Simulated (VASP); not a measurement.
# ScPt (P4mm) in VASP: a series of runs

ScPt is run at these levels: r2SCAN; tasks: single point.

Program: VASP 6.6.1. These are calculated values, not measurements. Logs are shortened: lines on timing, memory, paths and dates and some standing lists are left out, and cuts for length are marked.

## (1) The cell of the first run

The structure is tetragonal, space group P4mm (No. 99). Conventional cell: a = 3.270 Å, b = 3.270 Å, c = 3.270 Å, α = 90.00°, β = 90.00°, γ = 90.00°. Sc (site symmetry 4mm) has 8 Pt at 2.78 to 2.89 Å and 6 Sc at 3.27 Å within 3.7 Å. Pt (site symmetry 4mm) has 8 Sc at 2.78 to 2.89 Å and 6 Pt at 3.27 Å within 3.7 Å.

## (2) Single point, r2SCAN

POSCAR

```
ScPt
1.0
    3.2700000000      0.0000000000      0.0000000000
    0.0000000000      3.2700000000      0.0000000000
    0.0000000000      0.0000000000      3.2700000000
Sc Pt
1 1
Direct
    0.5305810398      0.5000000000      0.5000000000
    0.0000000000      0.0000000000      0.0000000000
```

INCAR.step1

```
SYSTEM = ScPt
PREC     = Accurate       ! precision mode
ENCUT    = 520            ! plane-wave cutoff, eV
ISMEAR   = 0              ! smearing method
SIGMA    = 0.15           ! smearing width, eV
LREAL    = .FALSE.        ! projectors in reciprocal space
LASPH    = .TRUE.         ! aspherical terms in the spheres
NELM     = 80             ! most SCF steps
NBANDS   = 18             ! bands
GGA      = PE             ! functional
ALGO     = Normal         ! electronic algorithm
EDIFF    = 1E-4           ! SCF threshold, eV
LWAVE    = .TRUE.         ! write WAVECAR
LCHARG   = .FALSE.        ! write CHGCAR
```

INCAR.step2

```
SYSTEM = ScPt
PREC     = Accurate       ! precision mode
ENCUT    = 520            ! plane-wave cutoff, eV
EDIFF    = 1E-6           ! SCF threshold, eV
ISMEAR   = 0              ! smearing method
SIGMA    = 0.15           ! smearing width, eV
LREAL    = .FALSE.        ! projectors in reciprocal space
LASPH    = .TRUE.         ! aspherical terms in the spheres
NELM     = 80             ! most SCF steps
ALGO     = Normal         ! electronic algorithm
ISIF     = 2              ! what is computed and relaxed
LWAVE    = .FALSE.        ! write WAVECAR
LCHARG   = .FALSE.        ! write CHGCAR
METAGGA  = R2SCAN         ! meta-GGA
LMIXTAU  = .TRUE.       
NBANDS   = 18             ! bands
ISTART   = 1
```

KPOINTS

```
Automatic mesh
0
G
  14 14 14
  0 0 0
```

Potentials or basis: VASP PAW PBE potentials, release 64 (Sc_sv, Pt).

Started as:

```bash
$ cat potpaw_PBE.64/Sc_sv/POTCAR potpaw_PBE.64/Pt/POTCAR > POTCAR
$ cp INCAR.step1 INCAR
$ mpirun -np 1 vasp_std > vasp.out
$ cp INCAR.step2 INCAR
$ mpirun -np 1 vasp_std > vasp.out
```

OUTCAR:

```text
SYSTEM = ScPt
   PREC = Accurate
   ENCUT = 520
   EDIFF = 1E-6
   ISMEAR = 0
   LREAL = .FALSE.
   LASPH = .TRUE.
   NELM = 80
   ISIF = 2
   METAGGA = R2SCAN
   ISTART = 1

 ion  position               nearest neighbor table
   1  0.531  0.500  0.500-   2 2.78   2 2.78   2 2.78   2 2.78   2 2.89   2 2.89   2 2.89   2 2.89

   2  0.000  0.000  0.000-   1 2.78   1 2.78   1 2.78   1 2.78   1 2.89   1 2.89   1 2.89   1 2.89

  LATTYP: Found a simple cubic cell.
 ALAT       =     3.2700000000

  Lattice vectors:

 A1 = (   3.2700000000,   0.0000000000,   0.0000000000)
 A2 = (   0.0000000000,   3.2700000000,   0.0000000000)
 A3 = (   0.0000000000,   0.0000000000,   3.2700000000)

Analysis of symmetry for initial positions (statically):
=====================================================================
 Subroutine PRICEL returns:
 Original cell was already a primitive cell.

 Routine SETGRP: Setting up the symmetry group for a
 simple cubic supercell.

 Subroutine GETGRP returns: Found  8 space group operations
 (whereof  8 operations were pure point group operations)
 out of a pool of 48 trial point group operations.

The static configuration has the point symmetry C_4v.

Analysis of symmetry for dynamics (positions and initial velocities):
=====================================================================
 Subroutine PRICEL returns:
 Original cell was already a primitive cell.

 Routine SETGRP: Setting up the symmetry group for a
 simple cubic supercell.

 Subroutine GETGRP returns: Found  8 space group operations
 (whereof  8 operations were pure point group operations)
 out of a pool of 48 trial point group operations.

The dynamic configuration has the point symmetry C_4v.

 Subroutine INISYM returns: Found  8 space group operations
 (whereof  8 operations are pure point group operations),
 and found     1 'primitive' translations

----------------------------------------------------------------------------------------

                                     Primitive cell

  volume of cell :      34.9658

  direct lattice vectors                    reciprocal lattice vectors
     3.270000000  0.000000000  0.000000000     0.305810398  0.000000000  0.000000000
     0.000000000  3.270000000  0.000000000     0.000000000  0.305810398  0.000000000
     0.000000000  0.000000000  3.270000000     0.000000000  0.000000000  0.305810398

  length of vectors
     3.270000000  3.270000000  3.270000000     0.305810398  0.305810398  0.305810398

  position of ions in fractional coordinates (direct lattice)
     0.530581040  0.500000000  0.500000000
     0.000000000  0.000000000  0.000000000

  ion indices of the primitive-cell ions
   primitive index   ion index
                 1           1
                 2           2

----------------------------------------------------------------------------------------

 KPOINTS: Automatic mesh

Automatic generation of k-mesh.
 Grid dimensions read from file:
 generate k-points for:   14   14   14

 Generating k-lattice:

  Cartesian coordinates                     Fractional coordinates (reciprocal lattice)
     0.021843600  0.000000000  0.000000000     0.071428571  0.000000000  0.000000000
     0.000000000  0.021843600  0.000000000     0.000000000  0.071428571  0.000000000
     0.000000000  0.000000000  0.021843600     0.000000000  0.000000000  0.071428571

  Length of vectors
     0.021843600  0.021843600  0.021843600

  Shift w.r.t. Gamma in fractional coordinates (k-lattice)
     0.000000000  0.000000000  0.000000000

 Subroutine IBZKPT returns following result:
 ===========================================

 Found    288 irreducible k-points:

 Following reciprocal coordinates:
            Coordinates               Weight
  0.000000  0.000000  0.000000      1.000000
  0.071429  0.000000  0.000000      2.000000
  0.000000  0.071429  0.000000      4.000000
  0.142857  0.000000  0.000000      2.000000
  0.000000  0.142857  0.000000      4.000000
  0.214286  0.000000  0.000000      2.000000
[... 16 lines left out ...]
  0.071429  0.000000  0.214286      8.000000
  0.285714  0.071429  0.000000      8.000000
 [... further k-points ...]
   k-points           NKPTS =    288   k-points in BZ     NKDIM =    288   number of bands    NBANDS=     18
   number of dos      NEDOS =    301   number of ions     NIONS =      2
   total plane-waves  NPLWV =  13824
   dimension x,y,z NGX =    24 NGY =   24 NGZ =   24
   dimension x,y,z NGXF=    48 NGYF=   48 NGZF=   48
   ions per type =               1   1
   NGX,Y,Z   is equivalent  to a cutoff of  12.20, 12.20, 12.20 a.u.
   NGXF,Y,Z  is equivalent  to a cutoff of  24.40, 24.40, 24.40 a.u.
 SYSTEM =  ScPt
   PREC   = accura    normal or accurate (medium, high low for compatibility)
   ISTART =      1    job   : 0-new  1-cont  2-samecut
   ICHARG =      0    charge: 1-file 2-atom 10-const
   ISPIN  =      1    spin polarized calculation?
   LNONCOLLINEAR =      F non collinear calculations
   LSORBIT =      F    spin-orbit coupling
   LASPH  =      T    aspherical Exc in radial PAW
   ENCUT  =  520.0 eV  38.22 Ry    6.18 a.u.   6.08  6.08  6.08*2*pi/ulx,y,z
   NELM   =     80;   NELMIN=  2; NELMDL=  0     # of ELM steps
   EDIFF  = 0.1E-05   stopping-criterion for ELM
   LREAL  =      F    real-space projection
   EDIFFG = 0.1E-04   stopping-criterion for IOM
   NSW    =      0    number of steps for IOM
   IBRION =     -1    ionic relax: 0-MD 1-quasi-New 2-CG
   NFREE  =      0    steps in history (QN), initial steepest desc. (CG)
   ISIF   =      2    stress and relaxation
   ISYM   =      2    0-nonsym 1-usesym 2-fastsym
   POTIM  = 0.5000    time-step for ionic-motion
   TEBEG  =    0.0;   TEEND  =   0.0 temperature during run
   PSTRESS=    0.0 pullay stress
   NELECT =      21.0000    total number of electrons
   NUPDOWN=      -1.0000    fix difference up-down
   EMIN   =  10.00;   EMAX   =-10.00  energy-range for DOS
   EFERMI =   0.00;   METHOD = LEGACY
   ISMEAR =     0;   SIGMA  =   0.15  broadening in eV -4-tet -1-fermi 0-gaus
   EFERMI_NEDOS =   21; number of points for ismear=-14 and -15
   IALGO  =     38    algorithm
   IMIX   =      4    mixing-type and parameters
     AMIX     =   0.40;   BMIX     =  1.00
     AMIX_MAG =   1.60;   BMIX_MAG =  1.00
  volume/ion in A,a.u.               =      17.48       117.98
  Fermi-wavevector in a.u.,A,eV,Ry     =   1.381233  2.610151 25.957245  1.907804
  Thomas-Fermi vector in A             =   2.506036
   LORBIT       =      0    0 simple, 1 ext, 2 COOP (PROOUT), +10 PAW based schemes
   METAGGA = R2SCAN    functional components
   LHFCALC =     F    Hartree Fock is set to
   AEXX    =    0.0000 exact exchange contribution
   IVDW    =     0    specifies the selected vdW correction
   LEPSILON=     F    determine dielectric tensor
   LRPA    =     F    only Hartree local field effects (RPA)
 non-spin polarized calculation
 Gauss-broadening in eV      SIGMA  =   0.15
  energy-cutoff  :      520.00
  volume of cell :       34.97
 maximum number of plane-waves:       968
   NGX = 13   NGY = 13   NGZ = 13

 number of electron      20.9999996 magnetization

 Free energy of the ion-electron system (eV)
  ---------------------------------------------------
  ext. energy  EPLUGINS =         0.00000000
  ---------------------------------------------------
  free energy    TOTEN  =       -65.48311031 eV

  energy without entropy =      -65.47254751  energy(sigma->0) =      -65.47782891

 E-fermi :   8.0249     XC(G=0): -12.9077

 val. band max:        7.9791348976   @ k =   0.4286   0.4286   0.2857
 cond. band min:       8.0267923612   @ k =   0.4286   0.0000   0.5000
 fundamental gap:      0.0476574636
 Fermi energy:         8.0248921868

 k-point     1 :       0.0000    0.0000    0.0000
  band No.  band energies     occupation
      1     -43.9634      2.00000
      2     -21.5258      2.00000
      3     -21.5224      2.00000
      4     -21.5224      2.00000
      5      -0.5062      2.00000
      6       2.5238      2.00000
[... 10 lines left out ...]
     17      15.6531      0.00000
     18      15.7598      0.00000

 k-point     2 :       0.0714    0.0000    0.0000
  band No.  band energies     occupation
      1     -43.9623      2.00000
      2     -21.5380      2.00000
      3     -21.5218      2.00000
      4     -21.5218      2.00000
      5      -0.4086      2.00000
      6       2.5576      2.00000
[... 10 lines left out ...]
     17      15.9803      0.00000
     18      15.9803      0.00000

 k-point     3 :       0.0000    0.0714    0.0000
  band No.  band energies     occupation
      1     -43.9623      2.00000
      2     -21.5346      2.00000
      3     -21.5252      2.00000
      4     -21.5218      2.00000
      5      -0.4084      2.00000
      6       2.5723      2.00000
[... 10 lines left out ...]
     17      15.9839      0.00000
     18      16.0677      0.00000

 k-point     4 :       0.1429    0.0000    0.0000
  band No.  band energies     occupation
      1     -43.9592      2.00000
      2     -21.5719      2.00000
      3     -21.5201      2.00000
      4     -21.5201      2.00000
      5      -0.1234      2.00000
      6       2.6558      2.00000
[... 375 lines left out ...]
      4     -21.5199      2.00000
      5       0.4113      2.00000
      6       2.8701      2.00000
[... 10 lines left out ...]
     17      17.4222      0.00000
     18      18.0646      0.00000

 k-point    23 :       0.0714    0.0000    0.2143
  band No.  band energies     occupation
      1     -43.9536      2.00000
      2     -21.6162      2.00000
      3     -21.5320      2.00000
      4     -21.5168      2.00000
      5       0.4112      2.00000
      6       2.8661      2.00000
[... 10 lines left out ...]
     17      17.4155      0.00000
     18      18.0659      0.00000

 k-point    24 :       0.2857    0.0714    0.0000
  band No.  band energies     occupation
      1     -43.9487      2.00000
      2     -21.6723      2.00000
      3     -21.5257      2.00000
      4     -21.5138      2.00000
      5       0.9557      2.00000
      6       3.0287      2.00000
[... 10 lines left out ...]
     17      18.5524      0.00000
     18      19.2709      0.00000

 [... further k-points ...]

------------------------ aborting loop because EDIFF is reached ----------------------------------------

  FORCE on cell =-STRESS in cart. coord.  units (eV):
  Direction    XX          YY          ZZ          XY          YZ          ZX
  --------------------------------------------------------------------------------------
  -------------------------------------------------------------------------------------
  Total        0.6717635      0.7078137      0.7078137     -0.0000000     -0.0000000     -0.0000000
  in kB       30.7810702     32.4329384     32.4329384     -0.0000000     -0.0000000     -0.0000000
  external PRESSURE =      31.8823156 kB  Pullay stress =       0.0000000 kB

 VOLUME and BASIS-vectors are now :
 -----------------------------------------------------------------------------
  energy-cutoff  :      520.00
  volume of cell :       34.97
      direct lattice vectors                 reciprocal lattice vectors
     3.270000000  0.000000000  0.000000000     0.305810398  0.000000000  0.000000000
     0.000000000  3.270000000  0.000000000     0.000000000  0.305810398  0.000000000
     0.000000000  0.000000000  3.270000000     0.000000000  0.000000000  0.305810398

 POSITION                                       TOTAL-FORCE (eV/Angst)
 -----------------------------------------------------------------------------------
      1.73500      1.63500      1.63500        -0.394929      0.000000      0.000000
      0.00000      0.00000      0.00000         0.394929     -0.000000     -0.000000
 -----------------------------------------------------------------------------------
    total drift:                                0.001181      0.000000      0.000000

  FREE ENERGIE OF THE ION-ELECTRON SYSTEM (eV)
  ---------------------------------------------------
  free  energy   TOTEN  =       -65.4831103130 eV

  energy  without entropy=      -65.4725475077  energy(sigma->0) =      -65.47782891
```

It took 7.6 min on 1 thread of Intel Xeon 8259CL, shared host; peak memory 0.3 GiB.

Results:

* Free energy: -65.4831 eV
* Pressure: 3.2 GPa
* Largest force: 0.395 eV/Å
* Band gap on the k mesh: zero (an odd number of electrons rules out a gap without spin polarisation)

Forces in eV/Å, atoms in the order of the input:
```
Sc  -0.395  0.000  0.000
Pt   0.395  0.000  0.000
```

Levels at points of the mesh, in eV from the Fermi level:
```
           k point  band 7  band 8  band 9  band 10  band 11  band 12  band 13  band 14
(0.00, 0.00, 0.00)   -5.47   -3.02   -2.99    -2.99     1.64     1.74     3.65     3.65
(0.50, 0.00, 0.00)   -3.44   -3.44   -3.41    -2.62    -0.96     0.16     1.33     1.33
(0.00, 0.50, 0.00)   -3.48   -3.46   -3.39    -2.62    -0.96     0.17     1.36     1.38
(0.50, 0.50, 0.00)   -4.10   -4.10   -1.67    -0.82     0.22     0.25     2.26     3.72
(0.00, 0.50, 0.50)   -4.07   -4.07   -1.67    -0.85     0.24     0.24     2.19     3.67
(0.50, 0.50, 0.50)   -4.58   -1.61   -1.61    -1.47    -1.45    -1.45     3.21     3.96
```

Caveat: the cell differs from its parent crystal (all Sc atoms moved -0.100 Å, as atom 1 towards its neighbour atom 1 (Sc) at 3.270 Å); the cell stands under pressure; the PAW data sets were made with another functional, which shifts forces and pressure a little; spin-orbit coupling is left out, which moves the levels of the heavy elements.

[end of part 1 of 2]

The gap in the log of VASP goes by the Fermi energy; the results here count the filled bands.